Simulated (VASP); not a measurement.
# Settings for MgH₂: molecular dynamics at constant energy

MgH₂, Fm-3m (no. 225), 24 atoms in the cell. PBE, molecular dynamics; PAW potentials Mg, H (PBE set). VASP 6.6.1.

Wanted: spread of the conserved energy within 1 meV/atom.

Ensemble: NVE; Temperature set (K): 1000; Hydrogen mass (amu): natural.

POSCAR:
```
MgH2
1.0
    0.0000000000      4.7621343334      4.7621343334
    4.7621343334      0.0000000000      4.7621343334
    4.7621343334      4.7621343334      0.0000000000
Mg H
8 16
Direct
    0.0000000000      0.0000000000      0.0000000000
    0.0000000000      0.0000000000      0.5000000000
    0.0000000000      0.5000000000      0.0000000000
    0.0000000000      0.5000000000      0.5000000000
    0.5000000000      0.0000000000      0.0000000000
    0.5000000000      0.0000000000      0.5000000000
    0.5000000000      0.5000000000      0.0000000000
    0.5000000000      0.5000000000      0.5000000000
    0.1250000000      0.1250000000      0.1250000000
    0.1250000000      0.1250000000      0.6250000000
    0.1250000000      0.6250000000      0.1250000000
    0.1250000000      0.6250000000      0.6250000000
    0.6250000000      0.1250000000      0.1250000000
    0.6250000000      0.1250000000      0.6250000000
    0.6250000000      0.6250000000      0.1250000000
    0.6250000000      0.6250000000      0.6250000000
    0.3750000000      0.3750000000      0.3750000000
    0.3750000000      0.3750000000      0.8750000000
    0.3750000000      0.8750000000      0.3750000000
    0.3750000000      0.8750000000      0.8750000000
    0.8750000000      0.3750000000      0.3750000000
    0.8750000000      0.3750000000      0.8750000000
    0.8750000000      0.8750000000      0.3750000000
    0.8750000000      0.8750000000      0.8750000000
```

## Time step (fs)

| Time step (fs) | Spread of the conserved energy (meV/atom) | Time (s) |
|---|---|---|
| 3 | 5.0 | 115 |
| 2 | 3.4 | 160 |
| 1.5 | 2.3 | 214 |
| 1 | 1.3 | 290 |
| 0.75 | 0.8 | 338 |
| 0.5 | 0.4 | 464 |
| 0.25 (reference) | 0.1 | 662 |

## Question

The rows run from the loosest to the tightest. For each series: choose the loosest value from which every tighter one stays within the tolerance.

## Answer

- Time step (fs): 0.75

## All choices together

| Input | Spread of the conserved energy (meV/atom) | Time (s) |
|---|---|---|
| chosen settings | 0.8 | 338 |
| reference settings throughout | 0.1 | 662 |

The tolerance is met.

## The input

INCAR:
```
SYSTEM = MgH2
  ALGO = Normal
  ANDERSEN_PROB = 0.0
  EDIFF = 1E-6
  ENCUT = 250
  GGA = PE
  IBRION = 0
  ISIF = 2
  ISMEAR = 0
  ISYM = 0
  KPAR = 4
  LASPH = .TRUE.
  LCHARG = .FALSE.
  LREAL = Auto
  LWAVE = .FALSE.
  MDALGO = 1
  NELM = 60
  NELMIN = 4
  NSW = 53
  POTIM = 0.75
  PREC = Normal
  RANDOM_SEED = 318529 0 0
  SIGMA = 0.05
  TEBEG = 1000
```

KPOINTS:
```
k-points
0
Monkhorst-Pack
  2 2 2
```

Commands:
```
cat potpaw_PBE.64/Mg/POTCAR potpaw_PBE.64/H/POTCAR > POTCAR
mpirun -np 4 vasp_std > vasp.out
```

Limits: 40 fs of 24 atoms are too short for converged averages; the cell is only 5.5 Å across, so each atom moves in step with near copies of itself.

The chosen input took VASP 6.6.1 338 s on 4 cores (Intel Xeon 6975P-C (Granite Rapids)), a shared host.

## An input that fails: time step far too long

It runs to its end, but against the starting run it is off by 26.4 meV/atom in the spread of the conserved energy.

Changed tags against the starting input:
```
- NSW = 80
- POTIM = 0.5
+ NSW = 20
+ POTIM = 5
```
